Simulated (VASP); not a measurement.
# BiAs with PBEsol: from relaxation to properties, part 3 of 5

Aim: relax BiAs, then compute properties on the relaxed cell. The cell is invented: it takes the structure of COD entry 1527138, ScAs (space group 225 there), with some of its atoms replaced by other elements, volume scaled by an estimate. It may not be a known or stable phase. The atoms of the start are displaced at random from the sites of a Fm-3m cell.

VASP 6.6.1, plane waves and PAW; the level of theory is named at each step.

Still holding for the runs below: The k-mesh is coarse for a metal.

So far, gap on the k-mesh (eV): step 2 (rough relaxation of the start cell) 0.416.

**5. Bands along the symmetry lines (PBEsol)**

Level of this step: PBEsol; plane waves and PAW (Bi_d, As); invented cell (VASP).

The mesh alone shows little of the dispersion and can miss band extrema, so KPOINTS_OPT adds a path through the symmetry points after the self-consistent cycle.

Contents of INCAR:

```
SYSTEM = BiAs
PREC = Accurate
ENCUT = 400
EDIFF = 1E-06
NELM = 100
ISMEAR = 0
SIGMA = 0.05
LREAL = .FALSE.
ALGO = Normal
GGA = PS
NBANDS = 22
LORBIT = 11
LWAVE = .FALSE.
LCHARG = .FALSE.
```

Contents of POSCAR:

```
BiAs
1.0
    3.6108198944     -2.0948310334     -0.0104633417
    3.6108198944      2.0948310334     -0.0104633417
   -2.3670572327      0.0000000000      3.6114949540
Bi As
1 1
Direct
    0.0196967185      0.0196967185      0.0504669934
    0.4845114095      0.4845114095      0.4536510066
```

Contents of KPOINTS:

```
Automatic mesh
0
Gamma
6 6 5
0 0 0
```

Contents of KPOINTS_OPT:

```
Line mode
16
Line-mode
Reciprocal
  0.00000000   0.00000000   0.00000000 GAMMA
  0.92144865   0.92144865   0.08463032 Y

  0.92144865   0.92144865   0.08463032 Y
  0.41100757   0.41100757   0.61207186 F

  0.41100757   0.41100757   0.61207186 F
  0.50000000   0.50000000   0.50000000 L

  0.50000000   0.50000000   0.50000000 L
  0.48193922   0.51806078   0.50000000 I

 -0.48193922   0.48193922  -0.50000000 I1
  0.00000000   0.00000000  -0.50000000 Z

  0.00000000   0.00000000  -0.50000000 Z
  1.43188974   1.43188974  -1.44281122 H

  1.43188974   1.43188974  -1.44281122 H
  0.58899243   0.58899243   0.38792814 F1

 -1.43188974  -0.43188974   1.44281122 H1
 -0.92144865   0.07855135   0.91536968 Y1

 -0.92144865   0.07855135   0.91536968 Y1
 -0.50000000   0.50000000   0.00000000 X

 -0.50000000   0.50000000   0.00000000 X
  0.00000000   0.00000000   0.00000000 GAMMA

  0.00000000   0.00000000   0.00000000 GAMMA
  0.00000000   0.50000000   0.50000000 N

  0.00000000   0.50000000   0.00000000 M
  0.00000000   0.00000000   0.00000000 GAMMA
```

The projector-augmented-wave data sets are Bi_d and As (PBE family, release 64).

Run with:

```sh
$ mpirun -np 1 vasp_std
```

The program printed:

```text
[... set-up lines as in an earlier step ...]
 entering main loop
       N       E                     dE             d eps       ncg     rms          rms(c)
DAV:   1     0.149463431872E+03    0.14946E+03   -0.79860E+03  2440   0.827E+02
DAV:   2     0.223746128235E+01   -0.14723E+03   -0.14089E+03  2604   0.261E+02
DAV:   3    -0.935790548654E+01   -0.11595E+02   -0.11523E+02  2976   0.735E+01
DAV:   4    -0.962431212984E+01   -0.26641E+00   -0.26628E+00  2916   0.118E+01
DAV:   5    -0.963395337509E+01   -0.96412E-02   -0.96408E-02  3442   0.214E+00    0.230E+00
DAV:   6    -0.948127963290E+01    0.15267E+00   -0.41847E-01  3898   0.313E+00    0.130E+00
DAV:   7    -0.947863726348E+01    0.26424E-02   -0.42790E-02  2990   0.801E-01    0.601E-01
DAV:   8    -0.947719817852E+01    0.14391E-02   -0.34367E-03  3086   0.362E-01    0.850E-02
DAV:   9    -0.947713710344E+01    0.61075E-04   -0.61825E-04  3424   0.134E-01    0.475E-02
DAV:  10    -0.947714286721E+01   -0.57638E-05   -0.68122E-05  2950   0.354E-02    0.228E-02
DAV:  11    -0.947714179520E+01    0.10720E-05   -0.13516E-05  3538   0.208E-02    0.441E-03
DAV:  12    -0.947714177527E+01    0.19930E-07   -0.13916E-06  2382   0.595E-03
   1 F= -.94771418E+01 E0= -.94767492E+01  d E =-.785068E-03
 Start KPOINTS_OPT (optional k-point list driver)
k-point batch [1-55\192]
       N       E                     dE             ncg
DAV:   1    -0.168262567247E+02   -0.21154E+05     2442
DAV:   2    -0.809559207909E+04   -0.80788E+04     2520
DAV:   3    -0.873788418073E+04   -0.64229E+03     2904
DAV:   4    -0.875320366667E+04   -0.15319E+02     2962
DAV:   5    -0.875376159977E+04   -0.55793E+00     3456
DAV:   6    -0.875377723704E+04   -0.15637E-01     3270
DAV:   7    -0.875377746435E+04   -0.22731E-03     3530
DAV:   8    -0.875377746627E+04   -0.19208E-05     2198
DAV:   9    -0.875377746662E+04   -0.34947E-06     2104
[...]
k-point batch [166-192\192]
       N       E                     dE             ncg
DAV:   1     0.110171110297E+05   -0.96425E+04     1194
DAV:   2     0.696090301601E+04   -0.40562E+04     1270
DAV:   3     0.663991019982E+04   -0.32099E+03     1422
DAV:   4     0.663259019432E+04   -0.73200E+01     1446
DAV:   5     0.663232325214E+04   -0.26694E+00     1648
DAV:   6     0.663231538155E+04   -0.78706E-02     1652
DAV:   7     0.663231522663E+04   -0.15492E-03     1694
DAV:   8     0.663231522498E+04   -0.16572E-05     1140
DAV:   9     0.663231522476E+04   -0.21276E-06     1052
```

Wall time 97 s (1 MPI rank of Intel Xeon Platinum 8259CL at 2.50GHz (Skylake/Cascade Lake), shared host); peak memory 0.2 GiB.

OUTCAR, selected parts (step 5):

```text
   k-points           NKPTS =     55   k-points in BZ     NKDIM =     55   number of bands    NBANDS=     22

   NELECT =      20.0000    total number of electrons

 E-fermi :   6.1293

 k-point     1 :       0.0000    0.0000    0.0000
  band No.  band energies     occupation
    ...
      6      -7.7173      2.00000
      7      -0.3201      2.00000
      8       4.3997      2.00000
      9       4.5701      2.00000
     10       4.6241      2.00000
     11       8.9535      0.00000
     12       9.5706      0.00000
     13       9.5969      0.00000
     14      12.2893      0.00000
     15      12.3118      0.00000
    ...

  Total        0.1051789     -0.0919074     -0.0046609      0.0000000      0.0000000      0.0178788
  in kB        3.0902443     -2.7003181     -0.1369400      0.0000000      0.0000000      0.5252944
  external PRESSURE =       0.0843287 kB  Pullay stress =       0.0000000 kB

 POSITION                                       TOTAL-FORCE (eV/Angst)
 -----------------------------------------------------------------------------------
      0.02278      0.00000      0.18185        -0.031630      0.000000     -0.022814
      2.42515      0.00000      1.62822         0.031630      0.000000      0.022814
 -----------------------------------------------------------------------------------
    total drift:                               -0.000019      0.000000     -0.000315

  FREE ENERGIE OF THE ION-ELECTRON SYSTEM (eV)
  ---------------------------------------------------
  free  energy   TOTEN  =        -9.4771417753 eV

  energy  without entropy=       -9.4763567068  energy(sigma->0) =       -9.47674924

[... 9 parts as in an earlier step ...]

[... 7 further parts left out ...]
```

Spin-orbit coupling is off here; with elements this heavy it splits and shifts levels by tenths of an eV or more. The path was typed for another setting of this lattice: F, F1, H, H1, I, I1, L, N, X, Y and Y1 lie outside the first zone, so these labels don't mark the standard points and true extrema may be missed.

Numbers from this step:

```
bands    : 22
pressure : 0.008433 GPa
```

The electronic bands at the labelled points (eV, zero at the Fermi level; # counts the bands kept):

```
          point      #1     #2     #3     #4     #5    #6    #7    #8
              Γ   -6.45  -1.73  -1.56  -1.51   2.82  3.44  3.47  6.16
0.47 of the way   -9.10  -5.28  -3.41  -3.39   2.39  5.40  5.87  6.65
              Y   -6.67  -1.72  -1.55  -1.45   2.69  3.21  3.22  5.74
0.47 of the way   -8.99  -1.83  -1.52  -0.75   0.77  1.50  1.53  6.39
              F   -9.94  -1.65  -1.50  -0.79   0.35  0.85  1.29  7.16
0.47 of the way  -10.40  -1.58  -1.56  -0.54   0.11  0.67  1.09  7.86
              L  -10.70  -1.58  -1.54  -0.27  -0.16  0.60  1.00  8.37
0.47 of the way  -10.70  -1.60  -1.57  -0.25  -0.18  0.60  1.06  8.37
              I  -10.70  -1.74  -1.57  -0.36  -0.06  0.60  1.23  8.34
     jump to I1  -10.70  -1.74  -1.57  -0.36  -0.06  0.60  1.23  8.34
0.47 of the way  -10.07  -4.81  -4.72  -0.57   1.06  5.03  5.08  7.14
              Z  -10.00  -1.01  -0.93  -0.80   0.64  0.76  1.02  7.76
0.47 of the way   -8.49  -3.41  -2.93  -2.67   2.71  3.42  4.47  5.06
              H  -10.26  -1.67  -1.53  -0.40   0.04  0.79  1.05  7.85
0.47 of the way   -9.81  -1.45  -1.18  -0.40   0.44  0.99  1.49  7.37
             F1   -9.94  -1.65  -1.50  -0.79   0.35  0.85  1.29  7.16
     jump to H1  -10.26  -1.67  -1.53  -0.40   0.04  0.79  1.05  7.85
0.53 of the way   -7.26  -1.71  -1.58  -1.29   2.19  2.66  2.74  5.43
             Y1   -6.67  -1.72  -1.55  -1.45   2.69  3.21  3.22  5.74
0.53 of the way   -9.76  -4.47  -1.98  -1.44   1.84  2.00  4.96  7.27
              X   -9.17  -5.42  -3.48  -3.46   2.31  5.53  5.97  7.01
0.47 of the way   -9.82  -4.22  -1.70  -1.50   1.45  1.58  4.70  6.64
              Γ   -6.45  -1.73  -1.56  -1.51   2.82  3.44  3.47  6.16
0.47 of the way   -9.14  -3.86  -1.35  -0.61   1.08  1.38  4.39  6.76
              N   -9.13  -5.47  -3.52  -3.42   2.26  5.50  6.05  7.03
      jump to M  -10.64  -1.54  -1.47  -0.28  -0.04  0.58  1.07  8.26
```

Of the projections kept (Bi, As), the largest for each band there; the rest of the weight can lie on other orbitals:

```
point       #1       #2       #3       #4       #5       #6       #7       #8
    Γ  As 0.52  As 0.59  As 0.59  As 0.59  Bi 0.68  Bi 0.69  Bi 0.70  Bi 0.61
    Y  As 0.51  As 0.59  As 0.59  As 0.58  Bi 0.64  Bi 0.70  Bi 0.69  Bi 0.59
    F  As 0.53  As 0.57  As 0.61  Bi 0.54  Bi 0.51  Bi 0.68  Bi 0.66  As 0.53
    L  As 0.68  As 0.59  As 0.58  As 0.57  Bi 0.58  Bi 0.69  Bi 0.68  As 0.71
    I  As 0.68  As 0.56  As 0.59  As 0.51  Bi 0.54  Bi 0.69  Bi 0.65  As 0.71
   I1  As 0.68  As 0.56  As 0.59  As 0.51  Bi 0.54  Bi 0.69  Bi 0.65  As 0.71
```

The electronic bands as a text plot (rows in eV, shown from -8.0 to 6.2 only; labels by their first letter):

```
    5.9 |*  *   *          **  **    *    * ***    *  * *** ** **
    5.3 |  *** **     *    * **    **   *    * * *** * *    **
    4.7 | ** **      * *    **           *          *      *
    4.1 | **  *      * *  * *       *    *      * * * *
    3.5 |*     *           * ** *             **    *  **** *   *
    2.9 |***  ***          *****   **   **   **   *     **  *   *
    2.3 |*  **  *   *   * *    *   * *    *  * * * * * * *   * *
    1.8 |     ** *      * *     *** * ** ** *  *       *   *   *
    1.2 | *       *** *  *    * ****  * *  **   *     *   *   *
    0.6 |        ***** ***       **  ***  **          *   *   *
    0.0 |         **   **                                 *
   -0.6 | *      * *  *  *    * **   ****  *    *     *       *
   -1.2 |*     **   **   **    ****** *  ** *****     ** ***   *
   -1.8 |*    *******   * *    *  ** * *  *****  *   *  ** *  ***
   -2.4 | *   *     *   *  * ** ** ***  **     * *   * *    *
   -3.0 |  * *             ***      *    *        * *     * *
   -3.6 |  **        * *  *  *                  *  *  *      *
   -4.2 |    *       * *                                   *
   -4.7 |             *     *                    *   *
   -5.3 |   *              *                      ***       **
   -5.9 |
   -6.5 |*                                    *         *       *
   -7.1 |      **              *             * *       * *
   -7.7 | *   *               * *   *    *
         Γ      Y  I|I   Z        H       F|H Y    X    Γ   N|M Γ
```

There is no gap at this level.

**6. Total and projected DOS (PBEsol)**

Here the states are counted by energy and projected on the atoms. The mesh is finer than in the run before.

INCAR: that of step 5 with these lines changed.

```diff
@@ -5,3 +5,3 @@
 NELM = 100
-ISMEAR = 0
+ISMEAR = -5
 SIGMA = 0.05
@@ -14 +14,2 @@
 LCHARG = .FALSE.
+NEDOS = 2001
```

POSCAR is that of step 5.

Contents of KPOINTS:

```
Automatic mesh
0
Gamma
8 8 8
0 0 0
```

Run with:

```sh
$ mpirun -np 1 vasp_std
```

The program printed:

```text
[... set-up lines as in an earlier step ...]
 entering main loop
       N       E                     dE             d eps       ncg     rms          rms(c)
DAV:   1     0.148788972919E+03    0.14879E+03   -0.80013E+03  6714   0.822E+02
DAV:   2     0.220864628264E+01   -0.14658E+03   -0.14058E+03  6972   0.263E+02
DAV:   3    -0.934300145325E+01   -0.11552E+02   -0.11482E+02  8024   0.734E+01
DAV:   4    -0.961083497239E+01   -0.26783E+00   -0.26771E+00  8002   0.118E+01
DAV:   5    -0.962033157882E+01   -0.94966E-02   -0.94962E-02  9116   0.214E+00    0.231E+00
DAV:   6    -0.946530121517E+01    0.15503E+00   -0.42296E-01 10694   0.313E+00    0.129E+00
DAV:   7    -0.946238657459E+01    0.29146E-02   -0.46216E-02  8196   0.823E-01    0.588E-01
DAV:   8    -0.946098685210E+01    0.13997E-02   -0.38482E-03  8620   0.381E-01    0.911E-02
DAV:   9    -0.946092798993E+01    0.58862E-04   -0.69440E-04  9274   0.141E-01    0.492E-02
DAV:  10    -0.946093384352E+01   -0.58536E-05   -0.76611E-05  8114   0.377E-02    0.237E-02
DAV:  11    -0.946093023516E+01    0.36084E-05   -0.15562E-05  9684   0.221E-02    0.477E-03
DAV:  12    -0.946093046416E+01   -0.22900E-06   -0.15848E-06  6724   0.646E-03
   1 F= -.94609305E+01 E0= -.94609305E+01  d E =0.000000E+00
 -----------------------------------------------------------------------------
|                                                                             |
|           W    W    AA    RRRRR   N    N  II  N    N   GGGG   !!!           |
|           W    W   A  A   R    R  NN   N  II  NN   N  G    G  !!!           |
|           W    W  A    A  R    R  N N  N  II  N N  N  G       !!!           |
|           W WW W  AAAAAA  RRRRR   N  N N  II  N  N N  G  GGG   !            |
|           WW  WW  A    A  R   R   N   NN  II  N   NN  G    G                |
|           W    W  A    A  R    R  N    N  II  N    N   GGGG   !!!           |
|                                                                             |
|     Tetrahedron method does not include variations of the Fermi             |
|     occupations, so forces and stress will be inaccurate. We suggest        |
|     using a different smearing scheme ISMEAR = 1 or 2 for metals in         |
|     relaxations.                                                            |
|                                                                             |
 -----------------------------------------------------------------------------
```

Run time: 82 s. Hardware: 1 MPI rank; peak memory 0.24 GiB.

Parts of OUTCAR (step 6):

```text
   k-points           NKPTS =    150   k-points in BZ     NKDIM =    150   number of bands    NBANDS=     22

   NELECT =      20.0000    total number of electrons

 E-fermi :   6.0708

 k-point     1 :       0.0000    0.0000    0.0000
  band No.  band energies     occupation
    ...
      6      -7.7159      2.00000
      7      -0.3144      2.00000
      8       4.4062      2.00000
      9       4.5727      2.00000
     10       4.6272      2.00000
     11       8.9502      0.00000
     12       9.5701      0.00000
     13       9.5979      0.00000
     14      12.2915      0.00000
     15      12.3144      0.00000
    ...

  Total        0.0850464      0.0042424     -0.0154958      0.0000000      0.0000000     -0.0167137
  in kB        2.4987347      0.1246450     -0.4552810      0.0000000      0.0000000     -0.4910617
  external PRESSURE =       0.7226995 kB  Pullay stress =       0.0000000 kB

 POSITION                                       TOTAL-FORCE (eV/Angst)
 -----------------------------------------------------------------------------------
      0.02278      0.00000      0.18185        -0.016705      0.000000     -0.066185
      2.42515      0.00000      1.62822         0.016705      0.000000      0.066185
 -----------------------------------------------------------------------------------
    total drift:                               -0.000041      0.000000     -0.000329

  FREE ENERGIE OF THE ION-ELECTRON SYSTEM (eV)
  ---------------------------------------------------
  free  energy   TOTEN  =        -9.4609304642 eV

  energy  without entropy=       -9.4609304642  energy(sigma->0) =       -9.46093046

[... 6 parts as in an earlier step ...]

[... 10 further parts left out ...]
```

With tetrahedra the forces and stress of a metal are not exact derivatives of the energy.

This step gave:

```yaml
irreducible_k_points: 150
free_energy_toten: -9.461 eV
fermi_energy: 6.071 eV
pressure: 0.07227 GPa
dos_at_the_fermi_level: 0.002436 states/eV/cell
```

The density of states has structure finer than the step of the table below, so its rows give means over 0.5 eV, whole bins alone (the curve runs from -12.0 to 7.67 eV). Peaks (eV: height): total -11.45: 1.71, -9.76: 1.72, 1.19: 1.87, 2.66: 1.94; Bi p -3.24: 0.356, 1.19: 0.506, 2.66: 0.419, 3.57: 0.416; As p -1.50: 0.448, 2.78: 0.32, 3.57: 0.340, 4.13: 0.312; Bi s -11.45: 0.782, -11.07: 0.569, -9.76: 0.458; As s -11.45: 0.352, -9.76: 0.646, 1.19: 0.0986.

States under -12.0 eV and over 7.7 eV are left out. The density of states by energy, zero at the Fermi level; means over each step; values in states/eV/cell:

```
energy (eV)    total     Bi p     As p     Bi s     As s
      -11.5     1.35   0.0148   0.0178    0.613    0.276
      -11.0    0.502  0.00462  0.00720    0.252   0.0869
      -10.5    0.172  0.00561  0.00184   0.0358   0.0702
      -10.0     1.11   0.0304   0.0115    0.263    0.443
       -9.5     1.16   0.0286   0.0139    0.332    0.431
       -9.0    0.695   0.0165  0.00953    0.221    0.254
       -8.5    0.383  0.00941  0.00606    0.129    0.140
       -8.0    0.250  0.00602  0.00418   0.0869   0.0930
       -7.5    0.143  0.00303  0.00221   0.0521   0.0555
       -7.0   0.0781  0.00134   9.8e-4   0.0297   0.0317
       -6.5  0.00926   1.1e-4   6.9e-5  0.00363  0.00389
       -6.0        0        0        0        0        0
       -5.5   0.0224  0.00449  0.00361   2.8e-4   2.8e-4
       -5.0    0.524    0.107   0.0885  0.00455  0.00448
       -4.5    0.803    0.166    0.143  0.00668  0.00704
       -4.0    0.900    0.187    0.169  0.00898  0.00950
       -3.5     1.30    0.272    0.264   0.0126   0.0130
       -3.0     1.53    0.320    0.330   0.0171   0.0175
       -2.5     1.53    0.312    0.354   0.0224   0.0220
       -2.0     1.54    0.303    0.381   0.0272   0.0236
       -1.5     1.56    0.297    0.410   0.0377   0.0245
       -1.0     1.52    0.273    0.382   0.0700   0.0337
       -0.5    0.747    0.111    0.194   0.0450   0.0218
        0.0   0.0287  0.00379  0.00741  0.00204  0.00104
        0.5   0.0931   0.0215   0.0141  0.00315  0.00682
        1.0     1.23    0.322    0.180   0.0315   0.0707
        1.5     1.53    0.421    0.235   0.0369   0.0615
        2.0     1.25    0.334    0.211   0.0270   0.0330
        2.5     1.54    0.368    0.263   0.0258   0.0269
        3.0     1.35    0.335    0.258   0.0191   0.0177
        3.5     1.32    0.342    0.282   0.0132   0.0139
        4.0     1.22    0.279    0.275   0.0113   0.0114
        4.5    0.999    0.220    0.246  0.00992  0.00828
        5.0     1.13    0.221    0.239  0.00971  0.00746
        5.5     1.53    0.248    0.223  0.00899  0.00932
        6.0     1.14    0.196    0.150  0.00606  0.00620
        6.5     1.35    0.200    0.156  0.00621  0.00646
        7.0    0.772   0.0593   0.0396  0.00231  0.00368
```

Force by atom:

```
atom  x (eV/Å)  y (eV/Å)  z (eV/Å)    size
 Bi1   -0.0167    0.0000   -0.0662  0.0683
 As2    0.0167    0.0000    0.0662  0.0683
```

The finer mesh and the other smearing move the Fermi level by -0.06 eV from the 6×6×5 run, one measure of the sampling error in the zero of the bands above. Of the states within 0.3 eV of the Fermi level, the largest shares in the PAW spheres are As p 25 %, Bi p 13 % and Bi s 7 %. The rest lies in smaller channels or between the spheres.

(Continued in part 4 of 5.)

[Lines on the potential files, build, host, timing and source positions are cut from VASP's logs without a mark.]

[Logs are printed without paths, hosts, clocks, repeated set-up lines and the standing remarks that a program may print on its own settings, such as how far it seeks lower states.]

[Hosts, paths, dates, database ids (printed as entryN), source tags and the programs' standing remarks are cut or masked in the printed files.]

[A measured line is paired with the nearest computed mode of its activity, which favours agreement.]

[In band tables of VASP the shares of atoms and orbitals are scaled to a sum of 1 inside the atoms' spheres.]
